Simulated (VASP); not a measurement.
# TiSi11N15 (a cell with a defect) in VASP: further runs

TiSi11N15 (a cell with a defect) is run at these levels: PBE; tasks: single point.

All numbers are computed with VASP 6.6.1; they aren't measurements. Logs are shortened: lines on timing, memory, paths and dates and some standing lists are left out, and cuts for length are marked.

## Step 1: The cell of the first run

The cell holds a defect, 27 atoms: a = 7.663 Å, b = 7.663 Å, c = 5.852 Å, α = 90.00°, β = 90.00°, γ = 120.00°.

## Step 2: Single point, PBE

Contents of INCAR:

```
SYSTEM = TiSi11N15
ALGO = Normal
EDIFF = 1E-6
ENCUT = 520
GGA = PE
GGA_COMPAT = .FALSE.
ISIF = 2
ISMEAR = -1
LASPH = .TRUE.
LCHARG = .FALSE.
LREAL = .FALSE.
LWAVE = .FALSE.
NBANDS = 84
NELECT = 128.0
NELM = 120
PREC = Accurate
SIGMA = 0.01
```

Contents of KPOINTS:

```
Automatic mesh
0
Gamma
  1 1 1
  0.25 0.25 0.25
```

Contents of POSCAR:

```
TiSi11N15
1.0
    7.6633883300      0.0000000000      0.0000000000
   -3.8316941700      6.6366889800      0.0000000000
    0.0000000000      0.0000000000      5.8522780000
Si N Ti
11 15 1
Direct
    0.2406200164      0.8315255194      0.3705861042
    0.3974439962      0.2291805032      0.1254564570
    0.8216611491      0.5905455991      0.1272981734
    0.1646007460      0.4102647734      0.3680239170
    0.5793129836      0.7500030642      0.3666444484
    0.7631484074      0.1690866311      0.1269088944
    0.2399427055      0.8307358146      0.8781308733
    0.8837679712      0.6914795517      0.6259318250
    0.1660557184      0.4097827180      0.8795680767
    0.5791296756      0.7507305283      0.8813699435
    0.8059506623      0.1172782612      0.6249245713
    0.3279398774      0.6645676685      0.3723088888
    0.6593087479      0.3278348662      0.1371777268
    0.9747730842      0.6814300853      0.3699650922
    0.3084405972      0.9738466680      0.1241793410
    0.6579351798      0.6837043115      0.1237182088
    0.3169595798      0.3009716218      0.3668300449
    0.0192518759      0.3351472563      0.1232892547
    0.7017986281      0.0150580810      0.3722349493
    0.3278509984      0.6642617986      0.8717478974
    0.9729229569      0.6780704535      0.8821457559
    0.2980062036      0.9680212729      0.6247559009
    0.6581785523      0.6816767583      0.6246121587
    0.3223645655      0.3040907926      0.8823842077
    0.0243458321      0.3330825645      0.6243735967
    0.6993980414      0.0178049473      0.8775916151
    0.4241099918      0.2539446058      0.6225472292
```

Potentials or basis: VASP PAW PBE potentials, release 64 (Si, N, Ti_sv).

Run with:

```
cat potpaw_PBE.64/Si/POTCAR potpaw_PBE.64/N/POTCAR potpaw_PBE.64/Ti_sv/POTCAR > POTCAR
mpirun -np 1 vasp_std > vasp.out
```

OUTCAR:

```text
SYSTEM = TiSi11N15
   EDIFF = 1E-6
   ENCUT = 520
   GGA = PE
   ISIF = 2
   ISMEAR = -1
   LASPH = .TRUE.
   LREAL = .FALSE.
   NELECT = 128.0
   NELM = 120
   PREC = Accurate

 ion  position               nearest neighbor table
   1  0.241  0.832  0.371-  12 1.71  15 1.72  22 1.74  14 1.77   8 2.82   7 2.88   5 2.96   7 2.97
                             4 2.98   2 3.02   3 3.13
   2  0.397  0.229  0.125-  15 1.72  24 1.74  17 1.74  13 1.76  27 2.92  27 2.95   1 3.02   7 3.03
                             3 3.04   6 3.06   9 3.10   4 3.10
   3  0.822  0.591  0.127-  16 1.73  14 1.75  21 1.75  13 1.76   8 3.00   8 3.01   5 3.03   6 3.03
                             2 3.04  10 3.05   1 3.13   7 3.14
   4  0.165  0.410  0.368-  12 1.71  18 1.73  17 1.74  25 1.77   9 2.86   5 2.93  11 2.95   1 2.98
                             9 2.99   6 3.03   2 3.10
   5  0.579  0.750  0.367-  12 1.70  16 1.72  19 1.76  23 1.80  10 2.84  11 2.89   4 2.93   1 2.96
                             8 3.00  10 3.01   3 3.03   6 3.12
   6  0.763  0.169  0.127-  18 1.72  13 1.76  19 1.77  26 1.77  11 2.98  11 3.00   3 3.03   4 3.03
                             9 3.06   2 3.06   5 3.12  10 3.13
   7  0.240  0.831  0.878-  20 1.72  15 1.73  22 1.74  21 1.78   8 2.80   1 2.88  10 2.95   1 2.97
                             9 2.98   2 3.03   3 3.14
   8  0.884  0.691  0.626-  14 1.67  21 1.67  23 1.69   7 2.80   1 2.82  10 2.99   3 3.00   5 3.00
                             3 3.01
   9  0.166  0.410  0.880-  20 1.71  18 1.73  24 1.75  25 1.77   4 2.86  10 2.93  11 2.95   7 2.98
[... 5 lines left out ...]
  12  0.328  0.665  0.372-   5 1.70   4 1.71   1 1.71
  13  0.659  0.328  0.137-   6 1.76   2 1.76   3 1.76
  14  0.975  0.681  0.370-   8 1.67   3 1.75   1 1.77
  15  0.308  0.974  0.124-   2 1.72   1 1.72   7 1.73
  16  0.658  0.684  0.124-   5 1.72  10 1.72   3 1.73
  17  0.317  0.301  0.367-   2 1.74   4 1.74  27 1.83
  18  0.019  0.335  0.123-   6 1.72   4 1.73   9 1.73
  19  0.702  0.015  0.372-  11 1.68   5 1.76   6 1.77
  20  0.328  0.664  0.872-  10 1.70   9 1.71   7 1.72
  21  0.973  0.678  0.882-   8 1.67   3 1.75   7 1.78
  22  0.298  0.968  0.625-   7 1.74   1 1.74  27 1.90
  23  0.658  0.682  0.625-   8 1.69  10 1.80   5 1.80
  24  0.322  0.304  0.882-   2 1.74   9 1.75  27 1.84
  25  0.024  0.333  0.624-  11 1.66   9 1.77   4 1.77
  26  0.699  0.018  0.878-  11 1.68   6 1.77  10 1.78
  27  0.424  0.254  0.623-  17 1.83  24 1.84  22 1.90   2 2.92   2 2.95

  LATTYP: Found a hexagonal cell.
 ALAT       =     7.6633883300
 C/A-ratio  =     0.7636671597

  Lattice vectors:

 A1 = (   7.6633883300,   0.0000000000,   0.0000000000)
 A2 = (  -3.8316941700,   6.6366889800,   0.0000000000)
 A3 = (   0.0000000000,   0.0000000000,   5.8522780000)

Analysis of symmetry for initial positions (statically):
=====================================================================
 Subroutine PRICEL returns:
 Original cell was already a primitive cell.

 Routine SETGRP: Setting up the symmetry group for a
 hexagonal supercell.

 Subroutine GETGRP returns: Found  1 space group operations
 (whereof  1 operations were pure point group operations)
 out of a pool of 24 trial point group operations.

The static configuration has the point symmetry C_1 .

Analysis of symmetry for dynamics (positions and initial velocities):
=====================================================================
 Subroutine PRICEL returns:
 Original cell was already a primitive cell.

 Routine SETGRP: Setting up the symmetry group for a
 hexagonal supercell.

 Subroutine GETGRP returns: Found  1 space group operations
 (whereof  1 operations were pure point group operations)
 out of a pool of 24 trial point group operations.

The dynamic configuration has the point symmetry C_1 .

 Subroutine INISYM returns: Found  1 space group operations
 (whereof  1 operations are pure point group operations),
 and found     1 'primitive' translations

----------------------------------------------------------------------------------------

                                     Primitive cell

  volume of cell :     297.6441

[... 38 lines left out ...]
   primitive index   ion index
                 1           1
                 2           2
                 3           3
                 4           4
                 5           5
                 6           6
[... 19 lines left out ...]
                26          26
                27          27

----------------------------------------------------------------------------------------

 KPOINTS: Automatic mesh

Automatic generation of k-mesh.
 Grid dimensions read from file:
 generate k-points for:    1    1    1

 Generating k-lattice:

  Cartesian coordinates                     Fractional coordinates (reciprocal lattice)
     0.130490582  0.075338772  0.000000000     1.000000000  0.000000000  0.000000000
     0.000000000  0.150677545  0.000000000     0.000000000  1.000000000  0.000000000
     0.000000000  0.000000000  0.170873632     0.000000000  0.000000000  1.000000000

  Length of vectors
     0.150677545  0.150677545  0.170873632

  Shift w.r.t. Gamma in fractional coordinates (k-lattice)
     0.250000000  0.250000000  0.250000000

 Subroutine IBZKPT returns following result:
 ===========================================

 Found      6 irreducible k-points:

 Following reciprocal coordinates:
            Coordinates               Weight
  0.250000  0.250000  0.250000      2.000000
 -0.250000  0.500000  0.250000      2.000000
  0.500000  0.250000  0.250000      2.000000
 -0.250000 -0.250000  0.250000      2.000000
  0.250000  0.500000  0.250000      2.000000
  0.500000 -0.250000  0.250000      2.000000
   k-points           NKPTS =      6   k-points in BZ     NKDIM =      6   number of bands    NBANDS=     84
   number of dos      NEDOS =    301   number of ions     NIONS =     27
   total plane-waves  NPLWV = 172800
   dimension x,y,z NGX =    60 NGY =   60 NGZ =   48
   dimension x,y,z NGXF=   120 NGYF=  120 NGZF=   96
   ions per type =              11  15   1
   NGX,Y,Z   is equivalent  to a cutoff of  13.02, 13.02, 13.64 a.u.
   NGXF,Y,Z  is equivalent  to a cutoff of  26.03, 26.03, 27.27 a.u.
 SYSTEM =  TiSi11N15
   PREC   = accura    normal or accurate (medium, high low for compatibility)
   ISTART =      0    job   : 0-new  1-cont  2-samecut
   ICHARG =      2    charge: 1-file 2-atom 10-const
   ISPIN  =      1    spin polarized calculation?
   LNONCOLLINEAR =      F non collinear calculations
   LSORBIT =      F    spin-orbit coupling
   LASPH  =      T    aspherical Exc in radial PAW
   ENCUT  =  520.0 eV  38.22 Ry    6.18 a.u.  14.25 14.25 10.88*2*pi/ulx,y,z
   NELM   =    120;   NELMIN=  2; NELMDL= -5     # of ELM steps
   EDIFF  = 0.1E-05   stopping-criterion for ELM
   LREAL  =      F    real-space projection
   EDIFFG = 0.1E-04   stopping-criterion for IOM
   NSW    =      0    number of steps for IOM
   IBRION =     -1    ionic relax: 0-MD 1-quasi-New 2-CG
   NFREE  =      0    steps in history (QN), initial steepest desc. (CG)
   ISIF   =      2    stress and relaxation
   ISYM   =      2    0-nonsym 1-usesym 2-fastsym
   POTIM  = 0.5000    time-step for ionic-motion
   TEBEG  =    0.0;   TEEND  =   0.0 temperature during run
   PSTRESS=    0.0 pullay stress
   NELECT =     128.0000    total number of electrons
   NUPDOWN=      -1.0000    fix difference up-down
   EMIN   =  10.00;   EMAX   =-10.00  energy-range for DOS
   EFERMI =   0.00;   METHOD = LEGACY
   ISMEAR =    -1;   SIGMA  =   0.01  broadening in eV -4-tet -1-fermi 0-gaus
   EFERMI_NEDOS =   21; number of points for ismear=-14 and -15
   IALGO  =     38    algorithm
   IMIX   =      4    mixing-type and parameters
     AMIX     =   0.40;   BMIX     =  1.00
     AMIX_MAG =   1.60;   BMIX_MAG =  1.00
  volume/ion in A,a.u.               =      11.02        74.39
  Fermi-wavevector in a.u.,A,eV,Ry     =   1.235698  2.335131 20.775416  1.526950
  Thomas-Fermi vector in A             =   2.370337
   LORBIT       =      0    0 simple, 1 ext, 2 COOP (PROOUT), +10 PAW based schemes
   GGA     = PE    functional components
   LHFCALC =     F    Hartree Fock is set to
   AEXX    =    0.0000 exact exchange contribution
   IVDW    =     0    specifies the selected vdW correction
   LEPSILON=     F    determine dielectric tensor
   LRPA    =     F    only Hartree local field effects (RPA)
 non-spin polarized calculation
  energy-cutoff  :      520.00
  volume of cell :      297.64
 maximum number of plane-waves:      8005
 NGX is ok and might be reduce to    60
   NGX = 29   NGY = 29   NGZ = 21

 number of electron     127.9999996 magnetization

 Free energy of the ion-electron system (eV)
  ---------------------------------------------------
  ext. energy  EPLUGINS =         0.00000000
  ---------------------------------------------------
  free energy    TOTEN  =      -240.89608876 eV

  energy without entropy =     -240.89608876  energy(sigma->0) =     -240.89608876

 E-fermi :   6.2337     XC(G=0): -10.4742

 val. band max:        5.8609092480   @ k =   0.2500   0.2500   0.2500
 cond. band min:       7.8638907353   @ k =   0.5000  -0.2500   0.2500
 fundamental gap:      2.0029814873
 Fermi energy:         6.2337047137

 k-point     1 :       0.2500    0.2500    0.2500
  band No.  band energies     occupation
      1     -50.6548      2.00000
      2     -27.0583      2.00000
      3     -27.0343      2.00000
      4     -26.8393      2.00000
      5     -11.1360      2.00000
      6     -10.7039      2.00000
[... 463 lines left out ...]
     75      12.0508      0.00000
     76      12.1259      0.00000
 [bands above 76 left out]

------------------------ aborting loop because EDIFF is reached ----------------------------------------

  FORCE on cell =-STRESS in cart. coord.  units (eV):
  Direction    XX          YY          ZZ          XY          YZ          ZX
  --------------------------------------------------------------------------------------
  -------------------------------------------------------------------------------------
  Total      -18.2831761    -22.0128961    -25.6678437      1.5103949      0.1829185      0.2954744
  in kB      -98.4158343   -118.4924062   -138.1664889      8.1302488      0.9846255      1.5904984
  external PRESSURE =    -118.3582432 kB  Pullay stress =       0.0000000 kB

 VOLUME and BASIS-vectors are now :
 -----------------------------------------------------------------------------
  energy-cutoff  :      520.00
  volume of cell :      297.64
      direct lattice vectors                 reciprocal lattice vectors
     7.663388330  0.000000000  0.000000000     0.130490582  0.075338772  0.000000000
    -3.831694170  6.636688980  0.000000000     0.000000000  0.150677545  0.000000000
     0.000000000  0.000000000  5.852278000     0.000000000  0.000000000  0.170873632

 POSITION                                       TOTAL-FORCE (eV/Angst)
 -----------------------------------------------------------------------------------
     -1.34219      5.51858      2.16877        -0.027048     -0.045006      0.010842
      2.16762      1.52100      0.73421        -0.044511      0.115935      0.014570
      4.03392      3.91927      0.74498        -0.005448     -0.102306     -0.029253
     -0.31061      2.72280      2.15378         0.003859     -0.000948      0.019874
      1.56572      4.97754      2.14571         0.000647     -0.122671      0.044544
      5.20041      1.12218      0.74271         0.040405      0.110247     -0.085029
[... 19 lines left out ...]
      5.29154      0.11817      5.13591         0.009463     -0.045736      0.070315
      2.27708      1.68535      3.64332         0.053320      0.107268      0.038822
 -----------------------------------------------------------------------------------
    total drift:                                0.000594     -0.000212     -0.000452

  FREE ENERGIE OF THE ION-ELECTRON SYSTEM (eV)
  ---------------------------------------------------
  free  energy   TOTEN  =      -240.8960887573 eV

  energy  without entropy=     -240.8960887573  energy(sigma->0) =     -240.89608876
```

Wall time 9 min (1 thread of Intel Xeon 8259CL, shared host); peak memory 0.46 GiB.

What came out:

```
Free energy   : -240.8961 eV
Largest force : 0.176 eV/Å
```

Forces on the atoms (eV/Å):
```
Si  -0.027 -0.045  0.011
Si  -0.045  0.116  0.015
Si  -0.005 -0.102 -0.029
Si   0.004 -0.001  0.020
Si   0.001 -0.123  0.045
Si   0.040  0.110 -0.085
Si  -0.024 -0.075  0.055
Si   0.090  0.027  0.025
Si  -0.016  0.005  0.003
Si  -0.003 -0.025  0.005
Si   0.105  0.120  0.019
N   -0.009 -0.001  0.047
N    0.085  0.048 -0.146
N    0.011 -0.009  0.073
N    0.026 -0.113 -0.025
N   -0.021  0.015  0.035
N    0.012  0.010 -0.137
N   -0.084 -0.076  0.044
N   -0.041  0.147 -0.007
N   -0.037  0.030  0.065
N    0.057  0.062 -0.152
N   -0.036 -0.062 -0.018
N   -0.078  0.037 -0.020
N   -0.015 -0.044  0.069
N   -0.054 -0.113 -0.020
N    0.009 -0.046  0.070
Ti   0.053  0.107  0.039
```

Levels at points of the mesh, in eV from the Fermi level:
```csv
k point,band 61,band 62,band 63,band 64,band 65,band 66,band 67,band 68
"(0.25, 0.25, 0.25)",-1.06,-0.96,-0.75,-0.37,1.67,2.19,2.71,3.14
```

Caveat: the k points lie up to 1.07 Å⁻¹ apart; the cell carries a net charge on a neutralising background, which shifts energy and pressure; the cell is charged against a uniform background, so pressure and absolute levels hang on convention.

## Step 3: Single point, PBE

Contents of INCAR:

```
SYSTEM = TiSi11N15
PREC = Accurate
ENCUT = 520
EDIFF = 1E-6
ISMEAR = -1
SIGMA = 0.01
LREAL = .FALSE.
LASPH = .TRUE.
NELM = 120
ALGO = Normal
ISIF = 2
LWAVE = .FALSE.
LCHARG = .FALSE.
GGA = PE
NBANDS = 84
NELECT = 128.0
GGA_COMPAT = .FALSE.
```

KPOINTS is that of step 2.

Contents of POSCAR:

```
TiSi11N15
1.0
    7.6633883300      0.0000000000      0.0000000000
   -3.8316941700      6.6366889800      0.0000000000
    0.0000000000      0.0000000000      5.8522780000
Si N Ti
11 15 1
Direct
    0.2317198506      0.8172686842      0.3662023146
    0.4073546115      0.2324552973      0.1273719576
    0.8267368132      0.6046608062      0.1277213600
    0.1719981327      0.4014249348      0.3722853521
    0.5974583719      0.7739458406      0.3734088971
    0.7653654080      0.1757520291      0.1270561956
    0.2315389785      0.8138236022      0.8866663392
    0.8284321157      0.6007259022      0.6256267278
    0.1718606160      0.4028605769      0.8740902194
    0.5971218860      0.7732760870      0.8741828980
    0.7778384199      0.1750910450      0.6251659399
    0.3340520511      0.6642557399      0.3646434228
    0.6692334724      0.3417333126      0.1321343924
    0.9726912153      0.6770491637      0.3775011443
    0.3083770815      0.9727816960      0.1240550266
    0.6724769163      0.7076878925      0.1239416907
    0.3277403077      0.2973315048      0.3712049140
    0.0272883365      0.3313759488      0.1228444525
    0.6895414614      0.0323520742      0.3776180478
    0.3353617519      0.6636898325      0.8706581066
    0.9721405582      0.6749506667      0.8752988655
    0.6825406816      1.3408930210      0.6292086866
    0.6726862878      0.7054628458      0.6239328940
    0.3266758466      0.2969338542      0.8831768911
    0.0358957550      0.3252288912      0.6231460504
    0.6903038685      0.0333102886      0.8742920712
    0.3981656458      0.2040045006      0.6275748798
```

Potentials or basis: VASP PAW PBE potentials, release 64 (Si, N, Ti_sv).

Run with:

```
cat potpaw_PBE.64/Si/POTCAR potpaw_PBE.64/N/POTCAR potpaw_PBE.64/Ti_sv/POTCAR > POTCAR
mpirun -np 1 vasp_std > vasp.out
```

It took 10 min on 1 thread of Intel Xeon 8259CL, shared host; peak memory 0.46 GiB.

Results (log left out):

| Item | Value |
| --- | --- |
| Free energy | -238.4744 eV |
| Largest force | 0.305 eV/Å |

Forces in eV/Å, atoms in the order of the input:
```
Si   0.050 -0.210  0.003
Si  -0.015  0.298 -0.065
Si  -0.091 -0.113 -0.194
Si  -0.062  0.098 -0.064
Si   0.047 -0.194 -0.012
Si   0.083  0.156 -0.190
Si  -0.159 -0.097 -0.119
Si  -0.056  0.008  0.103
Si   0.067 -0.179  0.018
Si   0.203  0.058  0.019
Si   0.054  0.049  0.114
N    0.059 -0.041  0.196
N    0.047  0.031 -0.139
N    0.106  0.120  0.064
N   -0.126 -0.184  0.082
N   -0.087  0.022  0.039
N   -0.021 -0.133 -0.110
N   -0.072 -0.049  0.145
N    0.019  0.133 -0.011
N   -0.112  0.014  0.167
N    0.092  0.119 -0.035
N    0.090  0.000 -0.091
N   -0.024  0.022 -0.002
N    0.032 -0.045  0.052
N   -0.074 -0.085  0.038
N    0.002 -0.002 -0.009
Ti  -0.053  0.204 -0.001
```

Levels at points of the mesh, in eV from the Fermi level:
```
           k point  band 62  band 63  band 64  band 65  band 66  band 67
(0.25, 0.25, 0.25)    -0.40    -0.31    -0.14     0.15     2.12     2.46
```

Caveat: the k points lie up to 1.07 Å⁻¹ apart; the cell carries a net charge on a neutralising background, which shifts energy and pressure; the cell is charged against a uniform background, so pressure and absolute levels hang on convention.

[end of part 1 of 2]
